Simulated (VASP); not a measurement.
# CaAl2Ge2 (P-3m1) in VASP: further runs

The runs below take CaAl2Ge2 through single point, with BLYP, LDA, PBEsol.

Program: VASP 6.6.1. These are calculated values, not measurements. Logs are shortened: lines on timing, memory, paths and dates and some standing lists are left out, and cuts for length are marked.

## (1) The structure

Symmetry: P-3m1, No. 164, trigonal system. The conventional cell has a = 4.176 Å, b = 4.176 Å, c = 7.177 Å, α = 90.00°, β = 90.00°, γ = 120.00°. Around Ca (site symmetry -3m) lie 6 Ge at 3.06 Å. Around Al (site symmetry 3m) lie 4 Ge at 2.53 to 2.63 Å. Ge (site symmetry 3m) is surrounded by 4 Al at 2.53 to 2.63 Å.

## (2) Single point, BLYP

INCAR

```
SYSTEM = CaAl2Ge2
AGGAC = 1.0
AGGAX = 1.0
ALDAC = 0.0
ALDAX = 1.0
ALGO = Normal
EDIFF = 1E-6
ENCUT = 520
GGA = B5
ISIF = 2
ISMEAR = -1
LASPH = .True.
LCHARG = .False.
LREAL = .False.
LWAVE = .False.
NBANDS = 30
NELM = 80
PREC = Accurate
SIGMA = 0.1
```

KPOINTS

```
k-points
0
Gamma
  6 6 3
  0 0 0
```

POSCAR

```
CaAl2Ge2
1.0
    4.1759000000      0.0000000000      0.0000000000
   -2.0879500000      3.6164400000      0.0000000000
    0.0000000000      0.0000000000      7.1767000000
Ca Al Ge
1 2 2
Direct
    0.0000000000      0.0000000000      0.0000000000
    0.3333333333      0.6666666667      0.6293000000
    0.6666666667      0.3333333333      0.3707000000
    0.3333333333      0.6666666667      0.2621700000
    0.6666666667      0.3333333333      0.7378300000
```

Potentials or basis: VASP PAW PBE potentials, release 64 (Ca_sv, Al, Ge_d).

On the command line:

```bash
> cat potpaw_PBE.64/Ca_sv/POTCAR potpaw_PBE.64/Al/POTCAR potpaw_PBE.64/Ge_d/POTCAR > POTCAR
> mpirun -np 1 vasp_std > vasp.out
```

OUTCAR:

```text
SYSTEM = CaAl2Ge2
   EDIFF = 1E-6
   ENCUT = 520
   GGA = B5
   ISIF = 2
   ISMEAR = -1
   LASPH = .True.
   LREAL = .False.
   NELM = 80
   PREC = Accurate

 ion  position               nearest neighbor table
   1  0.000  0.000  0.000-
   2  0.333  0.667  0.629-   5 2.53   5 2.53   5 2.53   4 2.63   3 3.04   3 3.04   3 3.04
   3  0.667  0.333  0.371-   4 2.53   4 2.53   4 2.53   5 2.63   2 3.04   2 3.04   2 3.04
   4  0.333  0.667  0.262-   3 2.53   3 2.53   3 2.53   2 2.63
   5  0.667  0.333  0.738-   2 2.53   2 2.53   2 2.53   3 2.63

  LATTYP: Found a hexagonal cell.
 ALAT       =     4.1759000000
 C/A-ratio  =     1.7185995833

  Lattice vectors:

 A1 = (   4.1759000000,   0.0000000000,   0.0000000000)
 A2 = (  -2.0879500000,   3.6164400000,   0.0000000000)
 A3 = (   0.0000000000,   0.0000000000,   7.1767000000)

Analysis of symmetry for initial positions (statically):
=====================================================================
 Subroutine PRICEL returns:
 Original cell was already a primitive cell.

 Routine SETGRP: Setting up the symmetry group for a
 hexagonal supercell.

 Subroutine GETGRP returns: Found 12 space group operations
 (whereof 12 operations were pure point group operations)
 out of a pool of 24 trial point group operations.

The static configuration has the point symmetry D_3d.

Analysis of symmetry for dynamics (positions and initial velocities):
=====================================================================
 Subroutine PRICEL returns:
 Original cell was already a primitive cell.

 Routine SETGRP: Setting up the symmetry group for a
 hexagonal supercell.

 Subroutine GETGRP returns: Found 12 space group operations
 (whereof 12 operations were pure point group operations)
 out of a pool of 24 trial point group operations.

The dynamic configuration has the point symmetry D_3d.

 Subroutine INISYM returns: Found 12 space group operations
 (whereof 12 operations are pure point group operations),
 and found     1 'primitive' translations

----------------------------------------------------------------------------------------

                                     Primitive cell

  volume of cell :     108.3817

  direct lattice vectors                    reciprocal lattice vectors
     4.175900000  0.000000000  0.000000000     0.239469336  0.138257513  0.000000000
    -2.087950000  3.616440000  0.000000000     0.000000000  0.276515026  0.000000000
     0.000000000  0.000000000  7.176700000     0.000000000  0.000000000  0.139339808

  length of vectors
     4.175900000  4.175903911  7.176700000     0.276515285  0.276515026  0.139339808

  position of ions in fractional coordinates (direct lattice)
     0.000000000  0.000000000  0.000000000
     0.333333333  0.666666667  0.629300000
     0.666666667  0.333333333  0.370700000
     0.333333333  0.666666667  0.262170000
     0.666666667  0.333333333  0.737830000

  ion indices of the primitive-cell ions
   primitive index   ion index
                 1           1
                 2           2
                 3           3
                 4           4
                 5           5

----------------------------------------------------------------------------------------

 KPOINTS: k-points

Automatic generation of k-mesh.
 Grid dimensions read from file:
 generate k-points for:    6    6    3

 Generating k-lattice:

  Cartesian coordinates                     Fractional coordinates (reciprocal lattice)
     0.039911556  0.023042919  0.000000000     0.166666667  0.000000000  0.000000000
     0.000000000  0.046085838  0.000000000     0.000000000  0.166666667  0.000000000
     0.000000000  0.000000000  0.046446603     0.000000000  0.000000000  0.333333333

  Length of vectors
     0.046085881  0.046085838  0.046446603

  Shift w.r.t. Gamma in fractional coordinates (k-lattice)
     0.000000000  0.000000000  0.000000000

 Subroutine IBZKPT returns following result:
 ===========================================

 Found     17 irreducible k-points:

 Following reciprocal coordinates:
            Coordinates               Weight
  0.000000  0.000000  0.000000      1.000000
  0.166667  0.000000  0.000000      6.000000
  0.333333 -0.000000  0.000000      6.000000
  0.500000  0.000000  0.000000      3.000000
  0.166667  0.166667  0.000000      6.000000
  0.333333  0.166667  0.000000     12.000000
[... 9 lines left out ...]
 -0.166667  0.500000  0.333333     12.000000
  0.333333  0.333333  0.333333      4.000000
   k-points           NKPTS =     17   k-points in BZ     NKDIM =     17   number of bands    NBANDS=     30
   number of dos      NEDOS =    301   number of ions     NIONS =      5
   total plane-waves  NPLWV =  55296
   dimension x,y,z NGX =    32 NGY =   32 NGZ =   54
   dimension x,y,z NGXF=    64 NGYF=   64 NGZF=  108
   ions per type =               1   2   2
   NGX,Y,Z   is equivalent  to a cutoff of  12.74, 12.74, 12.51 a.u.
   NGXF,Y,Z  is equivalent  to a cutoff of  25.48, 25.48, 25.02 a.u.
 SYSTEM =  CaAl2Ge2
   PREC   = accura    normal or accurate (medium, high low for compatibility)
   ISTART =      0    job   : 0-new  1-cont  2-samecut
   ICHARG =      2    charge: 1-file 2-atom 10-const
   ISPIN  =      1    spin polarized calculation?
   LNONCOLLINEAR =      F non collinear calculations
   LSORBIT =      F    spin-orbit coupling
   LASPH  =      T    aspherical Exc in radial PAW
   ENCUT  =  520.0 eV  38.22 Ry    6.18 a.u.   7.76  7.76 13.34*2*pi/ulx,y,z
   NELM   =     80;   NELMIN=  2; NELMDL= -5     # of ELM steps
   EDIFF  = 0.1E-05   stopping-criterion for ELM
   LREAL  =      F    real-space projection
   EDIFFG = 0.1E-04   stopping-criterion for IOM
   NSW    =      0    number of steps for IOM
   IBRION =     -1    ionic relax: 0-MD 1-quasi-New 2-CG
   NFREE  =      0    steps in history (QN), initial steepest desc. (CG)
   ISIF   =      2    stress and relaxation
   ISYM   =      2    0-nonsym 1-usesym 2-fastsym
   POTIM  = 0.5000    time-step for ionic-motion
   TEBEG  =    0.0;   TEEND  =   0.0 temperature during run
   PSTRESS=    0.0 pullay stress
   NELECT =      44.0000    total number of electrons
   NUPDOWN=      -1.0000    fix difference up-down
   EMIN   =  10.00;   EMAX   =-10.00  energy-range for DOS
   EFERMI =   0.00;   METHOD = LEGACY
   ISMEAR =    -1;   SIGMA  =   0.10  broadening in eV -4-tet -1-fermi 0-gaus
   EFERMI_NEDOS =   21; number of points for ismear=-14 and -15
   IALGO  =     38    algorithm
   IMIX   =      4    mixing-type and parameters
     AMIX     =   0.40;   BMIX     =  1.00
     AMIX_MAG =   1.60;   BMIX_MAG =  1.00
  volume/ion in A,a.u.               =      21.68       146.28
  Fermi-wavevector in a.u.,A,eV,Ry     =   1.212198  2.290723 19.992737  1.469425
  Thomas-Fermi vector in A             =   2.347690
   LORBIT       =      0    0 simple, 1 ext, 2 COOP (PROOUT), +10 PAW based schemes
   GGA     = B5    functional components
   LHFCALC =     F    Hartree Fock is set to
   AEXX    =    0.0000 exact exchange contribution
   IVDW    =     0    specifies the selected vdW correction
   LEPSILON=     F    determine dielectric tensor
   LRPA    =     F    only Hartree local field effects (RPA)
 non-spin polarized calculation
  energy-cutoff  :      520.00
  volume of cell :      108.38
 maximum number of plane-waves:      2937
 NGX is ok and might be reduce to    32
   NGX = 15   NGY = 15   NGZ = 27

 number of electron      44.0000005 magnetization

 Free energy of the ion-electron system (eV)
  ---------------------------------------------------
  ext. energy  EPLUGINS =         0.00000000
  ---------------------------------------------------
  free energy    TOTEN  =       -16.72209973 eV

  energy without entropy =      -16.70266546  energy(sigma->0) =      -16.71238260

 E-fermi :   5.8126     XC(G=0):  -9.1225

 val. band max:        5.7783195734   @ k =   0.5000   0.0000   0.0000
 cond. band min:       6.0343953481   @ k =   0.0000   0.0000   0.3333
 fundamental gap:      0.2560757747
 Fermi energy:         5.8125560915

 k-point     1 :       0.0000    0.0000    0.0000
  band No.  band energies     occupation
      1     -35.5239      2.00000
      2     -18.0937      2.00000
      3     -18.0937      2.00000
      4     -18.0910      2.00000
      5     -18.0910      2.00000
      6     -18.0846      2.00000
[... 22 lines left out ...]
     29       8.5235      0.00000
     30       8.7904      0.00000

 k-point     2 :       0.1667    0.0000    0.0000
  band No.  band energies     occupation
      1     -35.5229      2.00000
      2     -18.0942      2.00000
      3     -18.0937      2.00000
      4     -18.0916      2.00000
      5     -18.0897      2.00000
      6     -18.0838      2.00000
[... 22 lines left out ...]
     29       9.1244      0.00000
     30       9.8716      0.00000

 k-point     3 :       0.3333   -0.0000    0.0000
  band No.  band energies     occupation
      1     -35.5208      2.00000
      2     -18.0959      2.00000
      3     -18.0935      2.00000
      4     -18.0920      2.00000
      5     -18.0873      2.00000
      6     -18.0826      2.00000
[... 22 lines left out ...]
     29       9.8973      0.00000
     30      10.7240      0.00000

 k-point     4 :       0.5000    0.0000    0.0000
  band No.  band energies     occupation
      1     -35.5198      2.00000
      2     -18.0969      2.00000
      3     -18.0934      2.00000
      4     -18.0920      2.00000
      5     -18.0862      2.00000
      6     -18.0820      2.00000
[... 385 lines left out ...]
     29       9.9868      0.00000
     30      10.4763      0.00000

 k-point    16 :      -0.1667    0.5000    0.3333
  band No.  band energies     occupation
      1     -35.5198      2.00000
      2     -18.0965      2.00000
      3     -18.0927      2.00000
      4     -18.0901      2.00000
      5     -18.0890      2.00000
      6     -18.0817      2.00000
[... 22 lines left out ...]
     29       9.9041      0.00000
     30      10.7271      0.00000

 k-point    17 :       0.3333    0.3333    0.3333
  band No.  band energies     occupation
      1     -35.5193      2.00000
      2     -18.0956      2.00000
      3     -18.0925      2.00000
      4     -18.0924      2.00000
      5     -18.0874      2.00000
      6     -18.0810      2.00000
[... 22 lines left out ...]
     29      10.5134      0.00000
     30      10.5134      0.00000

------------------------ aborting loop because EDIFF is reached ----------------------------------------

  FORCE on cell =-STRESS in cart. coord.  units (eV):
  Direction    XX          YY          ZZ          XY          YZ          ZX
  --------------------------------------------------------------------------------------
  -------------------------------------------------------------------------------------
  Total        2.5638422      2.5638486      1.9028901      0.0000000      0.0000000      0.0000000
  in kB       37.9005689     37.9006635     28.1298975      0.0000000      0.0000000      0.0000000
  external PRESSURE =      34.6437100 kB  Pullay stress =       0.0000000 kB

 VOLUME and BASIS-vectors are now :
 -----------------------------------------------------------------------------
  energy-cutoff  :      520.00
  volume of cell :      108.38
      direct lattice vectors                 reciprocal lattice vectors
     4.175900000  0.000000000  0.000000000     0.239469336  0.138257513  0.000000000
    -2.087950000  3.616440000  0.000000000     0.000000000  0.276515026  0.000000000
     0.000000000  0.000000000  7.176700000     0.000000000  0.000000000  0.139339808

 POSITION                                       TOTAL-FORCE (eV/Angst)
 -----------------------------------------------------------------------------------
      0.00000      0.00000      0.00000        -0.000000      0.000000      0.000000
     -0.00000      2.41096      4.51630         0.000000      0.000000      0.013740
      2.08795      1.20548      2.66040        -0.000000     -0.000000     -0.013740
     -0.00000      2.41096      1.88152         0.000000     -0.000000     -0.138359
      2.08795      1.20548      5.29518        -0.000000      0.000000      0.138359
 -----------------------------------------------------------------------------------
    total drift:                               -0.000000      0.000000      0.000000

  FREE ENERGIE OF THE ION-ELECTRON SYSTEM (eV)
  ---------------------------------------------------
  free  energy   TOTEN  =       -16.7220997307 eV

  energy  without entropy=      -16.7026654632  energy(sigma->0) =      -16.71238260
```

Run time: 35 s. Hardware: 1 thread of Intel Xeon 6975P-C (Granite Rapids), shared host; peak memory 0.25 GiB.

Results:

* Free energy: -16.7221 eV
* Pressure: 3.5 GPa
* Largest force: 0.138 eV/Å
* Band gap on the k mesh: none (metal or under the smearing width)

Forces on the atoms (eV/Å):
```
Ca   0.000  0.000  0.000
Al   0.000  0.000  0.014
Al   0.000  0.000 -0.014
Ge   0.000  0.000 -0.138
Ge   0.000  0.000  0.138
```

Caveat: the PAW data sets were made with another functional, which shifts forces and pressure a little.

## (3) Single point, LDA

INCAR

```
PREC = Accurate ; ENCUT = 520
EDIFF = 1E-7 ; ISMEAR = -1
SIGMA = 0.1 ; LREAL = F
LASPH = T ; NELM = 100
ALGO = Normal ; ISIF = 2
LWAVE = F ; LCHARG = F
NBANDS = 30
```

KPOINTS

```
regular mesh
0
Gamma
  6 6 3
```

POSCAR is that of step 2.

Potentials or basis: VASP PAW LDA potentials, release 64 (Ca_sv, Al, Ge_d).

On the command line:

```bash
> cat potpaw_LDA.64/Ca_sv/POTCAR potpaw_LDA.64/Al/POTCAR potpaw_LDA.64/Ge_d/POTCAR > POTCAR
> mpirun -np 1 vasp_std > vasp.out
```

OUTCAR:

```text
PREC = Accurate
   ENCUT = 520
   EDIFF = 1E-7
   ISMEAR = -1
   LREAL = F
   LASPH = T
   NELM = 100
   ISIF = 2

 ion  position               nearest neighbor table
   1  0.000  0.000  0.000-
   2  0.333  0.667  0.629-   5 2.53   5 2.53   5 2.53   4 2.63   3 3.04   3 3.04   3 3.04
   3  0.667  0.333  0.371-   4 2.53   4 2.53   4 2.53   5 2.63   2 3.04   2 3.04   2 3.04
   4  0.333  0.667  0.262-   3 2.53   3 2.53   3 2.53   2 2.63
   5  0.667  0.333  0.738-   2 2.53   2 2.53   2 2.53   3 2.63

  LATTYP: Found a hexagonal cell.
 ALAT       =     4.1759000000
[... 754 lines left out ...]
  -------------------------------------------------------------------------------------
  Total       -1.7721084     -1.7721128     -2.6175412      0.0000000      0.0000000      0.0000000
  in kB      -26.1965873    -26.1966527    -38.6943861      0.0000000      0.0000000      0.0000000
  external PRESSURE =     -30.3625420 kB  Pullay stress =       0.0000000 kB

 VOLUME and BASIS-vectors are now :
 -----------------------------------------------------------------------------
  energy-cutoff  :      520.00
  volume of cell :      108.38
      direct lattice vectors                 reciprocal lattice vectors
     4.175900000  0.000000000  0.000000000     0.239469336  0.138257513  0.000000000
    -2.087950000  3.616440000  0.000000000     0.000000000  0.276515026  0.000000000
     0.000000000  0.000000000  7.176700000     0.000000000  0.000000000  0.139339808

 POSITION                                       TOTAL-FORCE (eV/Angst)
 -----------------------------------------------------------------------------------
      0.00000      0.00000      0.00000         0.000000     -0.000000      0.000000
     -0.00000      2.41096      4.51630        -0.000000      0.000000     -0.011566
      2.08795      1.20548      2.66040         0.000000     -0.000000      0.011566
     -0.00000      2.41096      1.88152        -0.000000      0.000000     -0.049428
      2.08795      1.20548      5.29518         0.000000     -0.000000      0.049428
 -----------------------------------------------------------------------------------
    total drift:                               -0.000000      0.000000      0.000000

  FREE ENERGIE OF THE ION-ELECTRON SYSTEM (eV)
  ---------------------------------------------------
  free  energy   TOTEN  =       -23.1629182151 eV

  energy  without entropy=      -23.1342941440  energy(sigma->0) =      -23.14860618
```

stdout:

```text
POSCAR found type information on POSCAR CaAlGe
 POSCAR found :  3 types and       5 ions
 scaLAPACK will be used
 LDA part: xc-table for (Slater(with rela. corr.)+CA(PZ))
 , standard interpolation
 POSCAR, INCAR and KPOINTS ok, starting setup
 FFT: planning ... GRIDC
 FFT: planning ... GRID_SOFT
 FFT: planning ... GRID
 WAVECAR not read
 entering main loop
```

Wall time 19 s (1 thread of Intel Xeon 6975P-C (Granite Rapids), shared host); peak memory 0.21 GiB.

What came out:

| Quantity | Value |
| --- | --- |
| Free energy | -23.1629 eV |
| Pressure | -3.0 GPa |
| Largest force | 0.049 eV/Å |
| Band gap on the k mesh | none (metal or under the smearing width) |

Forces in eV/Å, atoms in the order of the input:
```
Ca   0.000  0.000  0.000
Al   0.000  0.000 -0.012
Al   0.000  0.000  0.012
Ge   0.000  0.000 -0.049
Ge   0.000  0.000  0.049
```

## (4) Single point, PBEsol

INCAR

```
SYSTEM = CaAl2Ge2
PREC = Accurate ; ENCUT = 520
EDIFF = 1E-6 ; ISMEAR = -1
SIGMA = 0.1 ; LREAL = .False.
LASPH = .True. ; NELM = 80
ALGO = Normal ; ISIF = 2
LWAVE = .False. ; LCHARG = .False.
GGA = PS ; NBANDS = 30
```

KPOINTS

```
regular mesh
0
Gamma
  6 6 3
  0 0 0
```

POSCAR is that of step 3.

Potentials or basis: VASP PAW PBE potentials, release 64 (Ca_sv, Al, Ge_d).

On the command line:

```bash
> cat potpaw_PBE.64/Ca_sv/POTCAR potpaw_PBE.64/Al/POTCAR potpaw_PBE.64/Ge_d/POTCAR > POTCAR
> mpirun -np 1 vasp_std > vasp.out
```

Wall time 22 s (1 thread of Intel Xeon 6975P-C (Granite Rapids), shared host); peak memory 0.25 GiB.

The run converged. Its results:

| Property | Result |
| --- | --- |
| Free energy | -22.2111 eV |
| Pressure | -1.1 GPa |
| Largest force | 0.100 eV/Å |
| Band gap on the k mesh | none (metal or under the smearing width) |

Forces in eV/Å, atoms in the order of the input:
```
Ca   0.000  0.000  0.000
Al   0.000  0.000 -0.039
Al   0.000  0.000  0.039
Ge   0.000  0.000 -0.100
Ge   0.000  0.000  0.100
```

Stress tensor (GPa, compression positive):
```
-0.66  0.00  0.00
 0.00 -0.66  0.00
 0.00  0.00 -1.95
```

Levels at points of the mesh, in eV from the Fermi level:
```csv
k point,band 19,band 20,band 21,band 22,band 23,band 24,band 25,band 26
"(0.00, 0.00, 0.00)",-1.28,-0.04,0.34,0.34,0.74,1.47,2.22,2.30
"(0.50, 0.00, 0.00)",-3.03,-2.42,-2.19,-1.22,-0.13,2.14,2.40,3.41
```

Caveat: the PAW data sets were made with another functional, which shifts forces and pressure a little.

## (5) The runs side by side

| level | potentials or basis | gap on the mesh (eV) | pressure (GPa) | largest force (eV/Å) |
| --- | --- | --- | --- | --- |
| BLYP | VASP PAW PBE potentials, release 64 (Ca_sv, Al, Ge_d) | none | 3.5 | 0.14 |
| LDA | VASP PAW LDA potentials, release 64 (Ca_sv, Al, Ge_d) | none | -3.0 | 0.05 |
| PBEsol | VASP PAW PBE potentials, release 64 (Ca_sv, Al, Ge_d) | none | -1.1 | 0.10 |

Alike in all rows: task single point; no spin polarisation; cell as given; k mesh 6 × 6 × 3; cutoff (eV) 520; smearing fermi-dirac 0.1 eV.

Caveats: the PAW data sets were made with another functional, which shifts forces and pressure a little (some runs).

Absolute energies hang on the potentials; compare differences alone.
